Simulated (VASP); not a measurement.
# BaAlSi in VASP: notebook

BaAlSi is run at these levels: r2SCAN; tasks: electric field gradients.

All numbers are computed with VASP 6.6.1; they aren't measurements. Logs are shortened: lines on timing, memory, paths and dates and some standing lists are left out, and cuts for length are marked.

## Step 1: The cell of the first run

Symmetry: P-6m2, No. 187, hexagonal system. The conventional cell has a = 4.308 Å, b = 4.308 Å, c = 5.226 Å, α = 90.00°, β = 90.00°, γ = 120.00°. Within 4.7 Å of Ba (site symmetry -6m2) lie 6 Al at 3.61 Å and 6 Si at 3.61 Å and 6 Ba at 4.31 Å. Within 3.3 Å of Al (site symmetry -6m2) lie 3 Si at 2.49 Å. Si (site symmetry -6m2) has 3 Al at 2.49 Å within 3.3 Å.

## Step 2: Electric field gradients, r2SCAN

Contents of POSCAR:

```
BaAlSi
1.0
    4.3076144190      0.0000000000      0.0000000000
   -2.1538072095      3.7305035166      0.0000000000
    0.0000000000      0.0000000000      5.2258549700
Ba Al Si
1 1 1
Direct
    0.0000000000      0.0000000000      0.0000000000
    0.6666666667      0.3333333333      0.5000000000
    0.3333333333      0.6666666667      0.5000000000
```

Contents of INCAR.step1:

```
SYSTEM = BaAlSi
PREC = Accurate
ENCUT = 520
ISMEAR = -1
SIGMA = 0.05
LREAL = .FALSE.
LASPH = .TRUE.
NELM = 60
NBANDS = 16
GGA = PE
ALGO = Normal
EDIFF = 1E-4
LWAVE = .TRUE.
LCHARG = .FALSE.
```

Contents of INCAR.step2:

```
SYSTEM = BaAlSi
PREC = Accurate
ENCUT = 520
EDIFF = 1E-8
ISMEAR = -1
SIGMA = 0.05
LREAL = .FALSE.
LASPH = .TRUE.
NELM = 60
ALGO = Normal
ISIF = 2
LWAVE = .FALSE.
LCHARG = .FALSE.
METAGGA = R2SCAN
LMIXTAU = .TRUE.
LEFG = .TRUE.
NBANDS = 16
ISTART = 1
```

Contents of KPOINTS:

```
Automatic mesh
0
G
  8 8 6
  0 0 0
```

Potentials or basis: VASP PAW PBE potentials, release 64 (Ba_sv, Al, Si).

Command:

```sh
$ cat potpaw_PBE.64/Ba_sv/POTCAR potpaw_PBE.64/Al/POTCAR potpaw_PBE.64/Si/POTCAR > POTCAR
$ cp INCAR.step1 INCAR
$ mpirun -np 1 vasp_std > vasp.out
$ cp INCAR.step2 INCAR
$ mpirun -np 1 vasp_std > vasp.out
```

OUTCAR:

```text
SYSTEM = BaAlSi
   PREC = Accurate
   ENCUT = 520
   EDIFF = 1E-8
   ISMEAR = -1
   LREAL = .FALSE.
   LASPH = .TRUE.
   NELM = 60
   ISIF = 2
   METAGGA = R2SCAN
   ISTART = 1

 ion  position               nearest neighbor table
   1  0.000  0.000  0.000-   2 3.61   3 3.61   2 3.61   3 3.61   2 3.61   2 3.61   3 3.61   3 3.61
                             2 3.61   2 3.61   3 3.61   3 3.61
   2  0.667  0.333  0.500-   3 2.49   3 2.49   3 2.49   1 3.61   1 3.61   1 3.61   1 3.61   1 3.61
                             1 3.61
   3  0.333  0.667  0.500-   2 2.49   2 2.49   2 2.49   1 3.61   1 3.61   1 3.61   1 3.61   1 3.61
                             1 3.61

  LATTYP: Found a hexagonal cell.
 ALAT       =     4.3076144190
 C/A-ratio  =     1.2131668394

  Lattice vectors:

 A1 = (   4.3076144190,   0.0000000000,   0.0000000000)
 A2 = (  -2.1538072095,   3.7305035166,   0.0000000000)
 A3 = (   0.0000000000,   0.0000000000,   5.2258549700)

Analysis of symmetry for initial positions (statically):
=====================================================================
 Subroutine PRICEL returns:
 Original cell was already a primitive cell.

 Routine SETGRP: Setting up the symmetry group for a
 hexagonal supercell.

 Subroutine GETGRP returns: Found 12 space group operations
 (whereof 12 operations were pure point group operations)
 out of a pool of 24 trial point group operations.

The static configuration has the point symmetry D_3h.

Analysis of symmetry for dynamics (positions and initial velocities):
=====================================================================
 Subroutine PRICEL returns:
 Original cell was already a primitive cell.

 Routine SETGRP: Setting up the symmetry group for a
 hexagonal supercell.

 Subroutine GETGRP returns: Found 12 space group operations
 (whereof 12 operations were pure point group operations)
 out of a pool of 24 trial point group operations.

The dynamic configuration has the point symmetry D_3h.

 Subroutine INISYM returns: Found 12 space group operations
 (whereof 12 operations are pure point group operations),
 and found     1 'primitive' translations

----------------------------------------------------------------------------------------

                                     Primitive cell

  volume of cell :      83.9772

  direct lattice vectors                    reciprocal lattice vectors
     4.307614419  0.000000000  0.000000000     0.232147055  0.134030165  0.000000000
    -2.153807210  3.730503517  0.000000000     0.000000000  0.268060329  0.000000000
     0.000000000  0.000000000  5.225854970     0.000000000  0.000000000  0.191356248

  length of vectors
     4.307614419  4.307614419  5.225854970     0.268060329  0.268060329  0.191356248

  position of ions in fractional coordinates (direct lattice)
     0.000000000  0.000000000  0.000000000
     0.666666667  0.333333333  0.500000000
     0.333333333  0.666666667  0.500000000

  ion indices of the primitive-cell ions
   primitive index   ion index
                 1           1
                 2           2
                 3           3

----------------------------------------------------------------------------------------

 KPOINTS: Automatic mesh

Automatic generation of k-mesh.
 Grid dimensions read from file:
 generate k-points for:    8    8    6

 Generating k-lattice:

  Cartesian coordinates                     Fractional coordinates (reciprocal lattice)
     0.029018382  0.016753771  0.000000000     0.125000000  0.000000000  0.000000000
     0.000000000  0.033507541  0.000000000     0.000000000  0.125000000  0.000000000
     0.000000000  0.000000000  0.031892708     0.000000000  0.000000000  0.166666667

  Length of vectors
     0.033507541  0.033507541  0.031892708

  Shift w.r.t. Gamma in fractional coordinates (k-lattice)
     0.000000000  0.000000000  0.000000000

 Subroutine IBZKPT returns following result:
 ===========================================

 Found     40 irreducible k-points:

 Following reciprocal coordinates:
            Coordinates               Weight
  0.000000  0.000000  0.000000      1.000000
  0.125000 -0.000000  0.000000      6.000000
  0.250000 -0.000000  0.000000      6.000000
  0.375000 -0.000000  0.000000      6.000000
  0.500000 -0.000000  0.000000      3.000000
  0.125000  0.125000  0.000000      6.000000
[... 16 lines left out ...]
  0.250000 -0.000000  0.333333     12.000000
  0.375000 -0.000000  0.333333     12.000000
 [... further k-points ...]
   k-points           NKPTS =     40   k-points in BZ     NKDIM =     40   number of bands    NBANDS=     16
   number of dos      NEDOS =    301   number of ions     NIONS =      3
   total plane-waves  NPLWV =  40960
   dimension x,y,z NGX =    32 NGY =   32 NGZ =   40
   dimension x,y,z NGXF=    64 NGYF=   64 NGZF=   80
   ions per type =               1   1   1
   NGX,Y,Z   is equivalent  to a cutoff of  12.35, 12.35, 12.72 a.u.
   NGXF,Y,Z  is equivalent  to a cutoff of  24.70, 24.70, 25.45 a.u.
 SYSTEM =  BaAlSi
   PREC   = accura    normal or accurate (medium, high low for compatibility)
   ISTART =      1    job   : 0-new  1-cont  2-samecut
   ICHARG =      0    charge: 1-file 2-atom 10-const
   ISPIN  =      1    spin polarized calculation?
   LNONCOLLINEAR =      F non collinear calculations
   LSORBIT =      F    spin-orbit coupling
   LASPH  =      T    aspherical Exc in radial PAW
   ENCUT  =  520.0 eV  38.22 Ry    6.18 a.u.   8.01  8.01  9.72*2*pi/ulx,y,z
   NELM   =     60;   NELMIN=  2; NELMDL=  0     # of ELM steps
   EDIFF  = 0.1E-07   stopping-criterion for ELM
   LREAL  =      F    real-space projection
   EDIFFG = 0.1E-06   stopping-criterion for IOM
   NSW    =      0    number of steps for IOM
   IBRION =     -1    ionic relax: 0-MD 1-quasi-New 2-CG
   NFREE  =      0    steps in history (QN), initial steepest desc. (CG)
   ISIF   =      2    stress and relaxation
   ISYM   =      2    0-nonsym 1-usesym 2-fastsym
   POTIM  = 0.5000    time-step for ionic-motion
   TEBEG  =    0.0;   TEEND  =   0.0 temperature during run
   PSTRESS=    0.0 pullay stress
   NELECT =      17.0000    total number of electrons
   NUPDOWN=      -1.0000    fix difference up-down
   EMIN   =  10.00;   EMAX   =-10.00  energy-range for DOS
   EFERMI =   0.00;   METHOD = LEGACY
   ISMEAR =    -1;   SIGMA  =   0.05  broadening in eV -4-tet -1-fermi 0-gaus
   EFERMI_NEDOS =   21; number of points for ismear=-14 and -15
   IALGO  =     38    algorithm
   IMIX   =      4    mixing-type and parameters
     AMIX     =   0.40;   BMIX     =  1.00
     AMIX_MAG =   1.60;   BMIX_MAG =  1.00
  volume/ion in A,a.u.               =      27.99       188.90
  Fermi-wavevector in a.u.,A,eV,Ry     =   0.961252  1.816503 12.571857  0.924005
  Thomas-Fermi vector in A             =   2.090608
   LORBIT       =      0    0 simple, 1 ext, 2 COOP (PROOUT), +10 PAW based schemes
   METAGGA = R2SCAN    functional components
   LHFCALC =     F    Hartree Fock is set to
   AEXX    =    0.0000 exact exchange contribution
   IVDW    =     0    specifies the selected vdW correction
   LEPSILON=     F    determine dielectric tensor
   LRPA    =     F    only Hartree local field effects (RPA)
 non-spin polarized calculation
  energy-cutoff  :      520.00
  volume of cell :       83.98
 maximum number of plane-waves:      2280
   NGX = 17   NGY = 17   NGZ = 19

 number of electron      17.0000001 magnetization

 Free energy of the ion-electron system (eV)
  ---------------------------------------------------
  ext. energy  EPLUGINS =         0.00000000
  ---------------------------------------------------
  free energy    TOTEN  =       -43.30919396 eV

  energy without entropy =      -43.29797643  energy(sigma->0) =      -43.30358520

 E-fermi :   4.3162     XC(G=0):  -9.4578

 val. band max:        4.3045530266   @ k =   0.1250  -0.0000   0.0000
 cond. band min:       4.3788306676   @ k =   0.2500   0.1250   0.3333
 fundamental gap:      0.0742776410
 Fermi energy:         4.3162150080

 k-point     1 :       0.0000    0.0000    0.0000
  band No.  band energies     occupation
      1     -24.6274      2.00000
      2      -9.5393      2.00000
      3      -9.2233      2.00000
      4      -9.2233      2.00000
      5      -5.4794      2.00000
      6       2.5886      2.00000
[... 8 lines left out ...]
     15       8.5614      0.00000
     16       8.5614      0.00000
[... 419 lines left out ...]
 k-point    24 :       0.3750   -0.0000    0.3333
  band No.  band energies     occupation
      1     -24.5843      2.00000
      2      -9.7078      2.00000
      3      -9.5308      2.00000
      4      -9.3240      2.00000
      5      -4.1086      2.00000
      6      -0.7562      2.00000
[... 8 lines left out ...]
     15      10.2615      0.00000
     16      10.9036      0.00000

 [... further k-points ...]
[... 5 lines left out ...]
  --------------------------------------------------------------------------------------
  -------------------------------------------------------------------------------------
  Total        0.0081186      0.0081186      0.0127423      0.0000000      0.0000000      0.0000000
  in kB        0.1548924      0.1548924      0.2431073      0.0000000      0.0000000      0.0000000
  external PRESSURE =       0.1842974 kB  Pullay stress =       0.0000000 kB

 VOLUME and BASIS-vectors are now :
 -----------------------------------------------------------------------------
  energy-cutoff  :      520.00
  volume of cell :       83.98
      direct lattice vectors                 reciprocal lattice vectors
     4.307614419  0.000000000  0.000000000     0.232147055  0.134030165  0.000000000
    -2.153807210  3.730503517  0.000000000     0.000000000  0.268060329  0.000000000
     0.000000000  0.000000000  5.225854970     0.000000000  0.000000000  0.191356248

 POSITION                                       TOTAL-FORCE (eV/Angst)
 -----------------------------------------------------------------------------------
      0.00000      0.00000      0.00000         0.000000     -0.000000      0.000000
      2.15381      1.24350      2.61293         0.000000     -0.000000      0.000000
     -0.00000      2.48700      2.61293        -0.000000      0.000000      0.000000
 -----------------------------------------------------------------------------------
    total drift:                                0.000001     -0.000000     -0.000000

  FREE ENERGIE OF THE ION-ELECTRON SYSTEM (eV)
  ---------------------------------------------------
  free  energy   TOTEN  =       -43.3091939649 eV

  energy  without entropy=      -43.2979764311  energy(sigma->0) =      -43.30358520

 Electric field gradients (V/A^2)
---------------------------------------------------------------------
 ion       V_xx      V_yy      V_zz      V_xy      V_xz      V_yz
---------------------------------------------------------------------
   1       8.946     8.946   -17.891     0.000    -0.000     0.000
   2      -2.707    -2.707     5.414     0.000    -0.000     0.000
   3      -1.687    -1.687     3.373     0.000     0.000    -0.000
---------------------------------------------------------------------

 Electric field gradients after diagonalization (V/A^2)
 (convention: |V_zz| > |V_xx| > |V_yy|)
----------------------------------------------------------------------
 ion       V_xx      V_yy      V_zz     asymmetry (V_yy - V_xx)/ V_zz
----------------------------------------------------------------------
   1       8.946     8.945   -17.891       0.000
   2      -2.707    -2.707     5.414       0.000
   3      -1.687    -1.687     3.373       0.000
----------------------------------------------------------------------

           NMR quadrupolar parameters

 Cq : quadrupolar parameter    Cq=e*Q*V_zz/h
 eta: asymmetry parameters     (V_yy - V_xx)/ V_zz
 Q  : nuclear electric quadrupole moment in mb (millibarn)
----------------------------------------------------------------------
 ion       Cq(MHz)       eta       Q (mb)
----------------------------------------------------------------------
   1      -0.043       0.000       1.000
   2       0.013       0.000       1.000
   3       0.008       0.000       1.000
----------------------------------------------------------------------
```

Run time: 2.6 min. Hardware: 1 thread of AMD EPYC 9R45 (Zen 5), shared host; peak memory 0.21 GiB.

What came out:

| Quantity | Value |
| --- | --- |
| Free energy | -43.3092 eV |
| Pressure | 0.0 GPa |
| Band gap on the k mesh | zero (an odd number of electrons rules out a gap without spin polarisation) |
| Largest electric field gradient by atom | Ba -17.9; Al +5.4; Si +3.4 V/Å² |

Levels at points of the mesh, in eV from the Fermi level:
| k point | band 6 | band 7 | band 8 | band 9 | band 10 | band 11 | band 12 | band 13 |
| --- | --- | --- | --- | --- | --- | --- | --- | --- |
| (0.00, 0.00, 0.00) | -1.73 | -1.28 | -1.28 | -0.29 | 1.01 | 2.77 | 2.77 | 4.03 |
| (0.50, 0.00, 0.00) | -5.91 | -2.05 | -1.98 | -0.47 | 1.22 | 2.57 | 2.83 | 4.12 |
| (0.00, 0.00, 0.50) | -3.69 | -1.02 | -1.02 | 1.46 | 1.55 | 1.55 | 2.23 | 2.39 |
| (0.50, 0.00, 0.50) | -5.49 | -2.49 | -1.54 | -0.69 | 1.14 | 3.33 | 4.15 | 5.40 |

Electric field gradients, principal values (V/Å²):
```
atom   least  middle  greatest (by size)
1 Ba   8.945   8.946             -17.891
2 Al  -2.707  -2.707               5.414
3 Si  -1.687  -1.687               3.373
```

Caveat: without QUAD_EFG the Cq values of the log hold for a quadrupole moment of 1 mb, not for the nuclei; the PAW data sets were made with another functional, which shifts forces and pressure a little; spin-orbit coupling is left out, which moves the levels of the heavy elements.

[end of part 1 of 2]

The gap in the log of VASP goes by the Fermi energy; the results here count the filled bands.